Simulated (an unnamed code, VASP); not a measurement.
**InSi27C26 (Moissanite 3C): VASP beside the unnamed code**

Aim: how closely do two programs agree when they are given the same cell, functional and k mesh? The cell is taken from a series of runs on this material, whose earlier steps may have relaxed or scaled it; both programs get it as it stands.

Main program and level: unnamed code; plane waves, with VASP 6.6.1 beside it; single point at PBEsol.

### 1. Starting point

The cell holds 54 atoms: 27 Si, 1 In and 26 C. Its edges and angles: a = 9.245 Å, b = 9.245 Å, c = 9.245 Å, α = 60.0°, β = 60.0°, γ = 60.0°. It derives from SiC (Moissanite 3C). Nearest the centre at fractional (0.250, 0.250, 0.250): In28 at 0.21 Å, Si14 at 2.25 Å, Si11 at 2.26 Å, Si13 at 2.28 Å, Si5 at 2.55 Å, C37 at 3.13 Å, C39 at 3.13 Å, C43 at 3.13 Å. The cell carries charge −1.

### 2. The unnamed code: single point, PBEsol

The unnamed code runs on its default PAW (the set named soft_2) files.

A single point gives forces, pressure and levels at one fixed geometry, so differences don't come from the geometry; what else differs is listed under the comparison.

Contents of input.yaml:

```yaml
crystal:
  lattice:
    - [0.0, 6.537, 6.537]
    - [6.537, 0.0, 6.537]
    - [6.537, 6.537, 0.0]
  atoms:
    - { symbol: Si, position: [0.00014982, 0.9997284, 6.782e-05] }
    - { symbol: Si, position: [0.00057854, 0.99827341, 0.33317405] }
    - { symbol: Si, position: [0.00064677, 0.99824533, 0.66787117] }
    - { symbol: Si, position: [0.00041556, 0.33296656, 0.99833985] }
    - { symbol: Si, position: [0.91153867, 0.3623827, 0.36297448], spin: 0.6 }
    - { symbol: Si, position: [0.00031168, 0.33297123, 0.66792947] }
    - { symbol: Si, position: [0.00056903, 0.66762876, 0.99844355] }
    - { symbol: Si, position: [0.00035956, 0.66767844, 0.33333976] }
    - { symbol: Si, position: [0.00163789, 0.66598577, 0.66607515] }
    - { symbol: Si, position: [0.33483317, 0.99892857, 0.99902693] }
    - { symbol: Si, position: [0.35031394, 0.95080395, 0.34959958], spin: 0.6 }
    - { symbol: Si, position: [0.33468656, 0.99899771, 0.66735094] }
    - { symbol: Si, position: [0.35080651, 0.35013515, 0.94856772] }
    - { symbol: Si, position: [0.34970729, 0.34936897, 0.34962963], spin: 0.6 }
    - { symbol: Si, position: [0.33432606, 0.33258483, 0.66624124] }
    - { symbol: Si, position: [0.33460239, 0.66718113, 0.99916391] }
    - { symbol: Si, position: [0.33441286, 0.66648808, 0.33260913] }
    - { symbol: Si, position: [0.33446965, 0.66657469, 0.6663063] }
    - { symbol: Si, position: [0.66736192, 0.99935896, 0.99973946] }
    - { symbol: Si, position: [0.66714691, 0.99942624, 0.33378753] }
    - { symbol: Si, position: [0.66737764, 0.99953113, 0.66658748] }
    - { symbol: Si, position: [0.66699497, 0.33327498, 0.99982242] }
    - { symbol: Si, position: [0.6665953, 0.33367142, 0.33384979] }
    - { symbol: Si, position: [0.66676224, 0.33364555, 0.66554023] }
    - { symbol: Si, position: [0.66729926, 0.66630893, 0.99977674] }
    - { symbol: Si, position: [0.66683127, 0.66528036, 0.33394982] }
    - { symbol: Si, position: [0.66717178, 0.66635184, 0.66675936] }
    - { symbol: In, position: [0.22282171, 0.25977422, 0.25710575], spin: 0.6 }
    - { symbol: C, position: [0.24940715, 0.24814263, 0.59117344] }
    - { symbol: C, position: [0.24952853, 0.24804302, 0.91052348] }
    - { symbol: C, position: [0.24948123, 0.59119453, 0.2483371] }
    - { symbol: C, position: [0.25084402, 0.58305792, 0.58297419] }
    - { symbol: C, position: [0.24963298, 0.59155205, 0.91062851] }
    - { symbol: C, position: [0.24976195, 0.91096572, 0.24821757] }
    - { symbol: C, position: [0.24974713, 0.91101387, 0.59114499] }
    - { symbol: C, position: [0.25042211, 0.91643717, 0.91665621] }
    - { symbol: C, position: [0.58966791, 0.24838292, 0.24876893] }
    - { symbol: C, position: [0.58338642, 0.24767298, 0.58432964] }
    - { symbol: C, position: [0.59030255, 0.24824606, 0.91269363] }
    - { symbol: C, position: [0.58345591, 0.58418861, 0.24788825] }
    - { symbol: C, position: [0.58351324, 0.58419542, 0.58444087] }
    - { symbol: C, position: [0.5842223, 0.58283972, 0.91653925] }
    - { symbol: C, position: [0.59022767, 0.91253774, 0.24869439] }
    - { symbol: C, position: [0.58433612, 0.9160837, 0.58336099] }
    - { symbol: C, position: [0.58446817, 0.91609069, 0.91635805] }
    - { symbol: C, position: [0.91238285, 0.24600011, 0.2460805] }
    - { symbol: C, position: [0.91251076, 0.24589964, 0.59514936] }
    - { symbol: C, position: [0.91648812, 0.24970111, 0.91676948] }
    - { symbol: C, position: [0.91266189, 0.59480772, 0.24617192] }
    - { symbol: C, position: [0.91768393, 0.58266282, 0.58303178] }
    - { symbol: C, position: [0.91786555, 0.58264338, 0.91641534] }
    - { symbol: C, position: [0.91666563, 0.91650047, 0.25005262] }
    - { symbol: C, position: [0.91790898, 0.9163046, 0.58285699] }
    - { symbol: C, position: [0.91684139, 0.91641002, 0.91671174] }
total_charge: -1
hamiltonian:
  xc: pbesol
  pseudopotentials: { kind: paw }
magnetization:
  spin_polarized: true
kpoints:
  mp_grid: { grid: [2, 2, 2] }
scf:
  occupations: { method: gaussian, width: 0.05 }
  n_extra_bands: 20
output:
  forces: true
  eigenvalues: true
```

Command:

```bash
dft run input.yaml --threads 8 --pin off --max-ram 18432MiB --backend cpu --events-out ev --progress --plain --runs-dir out
```

Numbers of over 12 decimals in the logs are rounded to 6 here.

What it wrote:

```text
Warning: the band count 133 (scf.n_extra_bands) hosts the net moment |M| = 2.4000 μB (N_el = 226) but caps the reachable moment at 2·n_bands − N_el = 40.0000 μB, below the 169 bands that the automatic rule leaves for it — a moment growing past the seed, or the majority channel's smearing tail, pins there with fewer empty majority states than that count leaves; raise or omit scf.n_extra_bands unless the cap is intended
scf.n_extra_bands = 20 over 113 filled bands (N_el = 226.0): the run solves 133 bands
Engine: dft, aarch64-unknown-linux-gnu
Pseudopotentials: kind: paw
Pseudopotential: Si, paw, valence charge 4, recommended cutoff 420 eV (normal), Si.paw
Pseudopotential: In, paw, valence charge 13, recommended cutoff 420 eV (normal), In.paw
Pseudopotential: C, paw, valence charge 4, recommended cutoff 420 eV (normal), C.paw
Functional definition: PBEsol
  exchange = pbesol_x
  correlation = pbesol_c
Crystal: 54 atoms, lattice volume = 558.683 Å³
Basis set: ecut = 420 eV, 10969 PW (Γ), exchange–correlation on 128×128×128 points (8 copies of the dense FFT grid, shifted against one another)
Bands: 133, of which v1, the nominal top of the filled ones, is band 113 counted from 1 (112 counted from 0)
Symmetry: 1 space group operations
Space group: P1 (ITA 1), of the structure as read, at distance tolerance 8.2e-5 Å
Magnetic group: BNS 1.1 (UNI 1), of the structure as read, at distance tolerance 8.2e-5 Å
k-points: 8
Non-local potential: Si, projectors of the file, l = 0: 2, l = 1: 2, l = 2: 2
Non-local potential: In, projectors of the file, l = 0: 2, l = 1: 2, l = 2: 2, l = 3: 2
Non-local potential: C, projectors of the file, l = 0: 2, l = 1: 2, l = 2: 1
PAW form: soft (Blöchl's): semilocal exchange-correlation on the pseudo side does not see the compensation charge
PAW frozen core: Si, regenerated for the run's functional, and the local potential with it (the file was generated under x = pbe(κ = 0.804, μ = 0.219515), c = pbe(β = 0.066725))
PAW frozen core: In, regenerated for the run's functional, and the local potential with it (the file was generated under x = pbe(κ = 0.804, μ = 0.219515), c = pbe(β = 0.066725))
PAW frozen core: C, regenerated for the run's functional, and the local potential with it (the file was generated under x = pbe(κ = 0.804, μ = 0.219515), c = pbe(β = 0.066725))
PAW one-centre angular grid: Si, 110 points (default); XC on 64 Gauss nodes
PAW one-centre angular grid: In, 590 points (default); XC on 64 Gauss nodes
PAW one-centre angular grid: C, 110 points (default); XC on 64 Gauss nodes
Initial density: superposition of atomic densities (chi_scale 0.1, normalization cell, long waves kept (reshape's long-wave potential 0.16 eV rms))
Starting moments: Σ|m| = 2.4 μB on 4 of 54 sites
Initial wavefunctions: pseudopotential atomic-orbital guess
Functional: x = pbesol(κ = 0.804, μ = 0.123457), c = pbesol(β = 0.046)
SCF iter   1: F=—  HF=-28754.950666 eV  |F-HF|=—  |Δ(HF+E_count)|=         —  Δρ=7.18e-2 (↑7.12e-2 ↓7.18e-2)  dr2=1.39e2  dr2_m=3.10e-1  M=0.048 μB ∫|m|=0.367 μB  β_m=0.30  ethr=3.10e-3  ⟨swp⟩=6.7  Hψ=10198  notcnv=0  defer=3
preconditioner: auto → Resta (q_TF=auto, 2.346 Å⁻¹)  ε∞=5.4  [insulator: Δε(μ)=0.084 eV  Ē_g=11.287 eV  σ=0.050 eV  W_gap=0.74  n_scr=112 (ndim 8)  ℏωp=23.6 eV  f_vac=0.000  D(μ)=2.31/eV (n_scr^D=8)  ε∞_Penn≈5.4]
spin=Collinear: Resta preconditioning applied to the charge; magnetization (m = ρ↑ − ρ↓) channel mixes plain (no charge-response kernel on spin).
SCF iter   2: F=—  HF=-28726.228108 eV  |F-HF|=—  |Δ(HF+E_count)|=    2.87e1  Δρ=4.08e-2 (↑4.07e-2 ↓4.08e-2)  dr2=4.39e1  dr2_m=1.44e-1  M=0.313 μB ∫|m|=0.408 μB  β_m=0.30  ethr=3.10e-3  ⟨swp⟩=3.0  Hψ=4495  notcnv=0  defer=206
preconditioner: auto → Kerker (q_TF=auto, 2.346 Å⁻¹)  [metal: Δε(μ)=0.021 eV  Ē_g=10.854 eV  σ=0.050 eV  W_gap=0.23  n_scr=112 (ndim 8)  ℏωp=23.6 eV  f_vac=0.000  D(μ)=8.28/eV (n_scr^D=50)]
spin=Collinear: Kerker preconditioning applied to the charge; magnetization (m = ρ↑ − ρ↓) channel mixes plain (no charge-response kernel on spin).
SCF iter   3: F=—  HF=-28713.422142 eV  |F-HF|=—  |Δ(HF+E_count)|=    1.28e1  Δρ=1.43e-2 (↑1.41e-2 ↓1.43e-2)  dr2=2.64e0  dr2_m=7.21e-2  M=0.293 μB ∫|m|=0.386 μB  β_m=0.30  ethr=3.10e-3  ⟨swp⟩=3.9  Hψ=3997  notcnv=0  defer=206
SCF iter   4: F=—  HF=-28712.867784 eV  |F-HF|=—  |Δ(HF+E_count)|=   5.54e-1  Δρ=5.42e-3 (↑5.09e-3 ↓5.42e-3)  dr2=3.67e-1  dr2_m=3.73e-2  M=0.269 μB ∫|m|=0.338 μB  β_m=0.30  ethr=1.17e-3  ⟨swp⟩=2.0  Hψ=2569  notcnv=0  defer=206
SCF iter   5: F=—  HF=-28712.838711 eV  |F-HF|=—  |Δ(HF+E_count)|=   2.91e-2  Δρ=2.51e-3 (↑2.36e-3 ↓2.51e-3)  dr2=3.75e-2  dr2_m=1.98e-2  M=0.233 μB ∫|m|=0.287 μB  β_m=0.30  ethr=1.62e-4  ⟨swp⟩=3.1  Hψ=3643  notcnv=0  defer=206
[...]
Free energy (F): -28712.848466 eV
Harris-Foulkes:  -28712.848466 eV  (|F-HF|=5.60e-10)
Internal energy: -28712.837003 eV  (E = F + TS)
E sigma→0 (E₀):  -28712.842735 eV
Entropy (-TS):   -0.011463 eV (-0.212 meV/atom)
Fermi energy:    11.567198 eV
--- Per-component energies (eV) ---
  E_band       = 818.184457
  E_kinetic    = 3859.124671
  E_local      = -3892.333333  (includes V_loc(G=0)·N_el)
  E_nonlocal   = 1755.628000
  E_hartree    = 1330.146939
  E_xc         = -3015.199431
  E_vxc        = -3019.226202  (∫ρ·V_xc dr)
  E_paw        = -20035.649841  (= ΣΔE_a)
  E_vpaw       = -545.303067  (= ΣTr[D̂ρ^β])
  E_aug_tail   = 0.000340  (compensation charges beyond the density's cutoff)
  E_ewald      = -8716.191003
  E_core_change = 1.636653  (= ΣΔE_core)
  E_smearing   = -0.011463  (= −TS)
  E_closure    = 0.000000  (closes the sum)
  E_deformation_potential = -18.594557  (in the stress; not in F)
  Σ components = -28712.848466   (vs F -28712.848466, Δ=0.00e0)
--- Forces (eV/Å), atoms counted from 1 ---
  atom   1  Si    -0.00182392    -0.00139606     0.00118439
  atom   2  Si     0.00457131     0.00008470     0.00570968
  atom   3  Si     0.00176497    -0.00615173     0.00547940
  atom   4  Si     0.00546656     0.01174950     0.00549446
  atom   5  Si    -0.24631413     0.24182217     0.26188783
  atom   6  Si    -0.00561357     0.00020457     0.00439929
  atom   7  Si    -0.00132299     0.00521989     0.00110359
  atom   8  Si    -0.00771146     0.00205657     0.00318416
  atom   9  Si     0.00940230    -0.00387644    -0.00733443
  atom  10  Si    -0.00046130    -0.00270485     0.00069466
  atom  11  Si     0.23093072    -0.24153634     0.19690842
  atom  12  Si    -0.00890087    -0.00248866     0.00208279
  atom  13  Si     0.24756157     0.21489179    -0.24390551
  atom  14  Si    -0.20608304    -0.23350878    -0.22141432
  atom  15  Si    -0.00749125     0.00543056    -0.02046039
  atom  16  Si    -0.01176408     0.00241579     0.00045303
  atom  17  Si    -0.00929141    -0.02051399    -0.00071708
  atom  18  Si     0.02156153     0.00413490     0.00313873
  atom  19  Si     0.00776305    -0.00853104     0.00050565
  atom  20  Si    -0.00212584    -0.00878469     0.00246385
  atom  21  Si    -0.00139932    -0.00070000    -0.00745405
  atom  22  Si    -0.00083215    -0.00342585    -0.00182180
  atom  23  Si    -0.02989175     0.00597117     0.00469827
  atom  24  Si    -0.00404575     0.03207310     0.00540606
[...]
atom  47  C      0.03724737    -0.00597291    -0.03331711
  atom  48  C     -0.00146997     0.00255244     0.00819496
  atom  49  C      0.04064128    -0.03779092    -0.01458020
  atom  50  C      0.00823077    -0.00599401    -0.00002166
  atom  51  C      0.00960036    -0.00916689    -0.00425003
  atom  52  C     -0.00085350     0.00153117    -0.00089609
  atom  53  C      0.00545260    -0.00426609    -0.01302121
  atom  54  C      0.00135580    -0.00327879     0.00000776
  max |Σ_I F_I| component: 2.72e-6 eV/Å
--- Band table (eV; the first three rows and the last of 16) ---
  k-point 0 ↑: bands = [... 109 lower, 9.5346, 11.1797, 11.6651, 11.6875, 12.1480, 12.2818, 12.2847, 12.4181, ... 16 higher]
  k-point 1 ↑: bands = [... 109 lower, 9.3814, 10.4013, 11.3072, 11.5532, 12.0621, 12.3848, 12.3862, 12.5507, ... 16 higher]
  k-point 2 ↑: bands = [... 109 lower, 9.3806, 10.4053, 11.3091, 11.5457, 12.0648, 12.3843, 12.3890, 12.5515, ... 16 higher]
  k-point 7 ↓: bands = [... 109 lower, 9.3809, 10.4043, 11.3103, 11.5461, 12.0649, 12.3846, 12.3895, 12.5521, ... 16 higher]
```

Run time: 27 s. Hardware: 8 threads of Arm Neoverse V2, shared host; peak memory 3.9 GiB.

The column dr2 measures how far the density is from self-consistency, as an energy; F and HF (Harris–Foulkes) agree once it is small.

(Continued in part 2 of 2.)

[Lines on the potential files, build, host, timing and source positions are cut from VASP's logs without a mark.]

[Logs are printed without paths, hosts, clocks, repeated set-up lines and the standing remarks that a program may print on its own settings, such as how far it seeks lower states.]

[Hosts, paths, dates, database ids (printed as entryN), source tags and the programs' standing remarks are cut or masked in the printed files.]
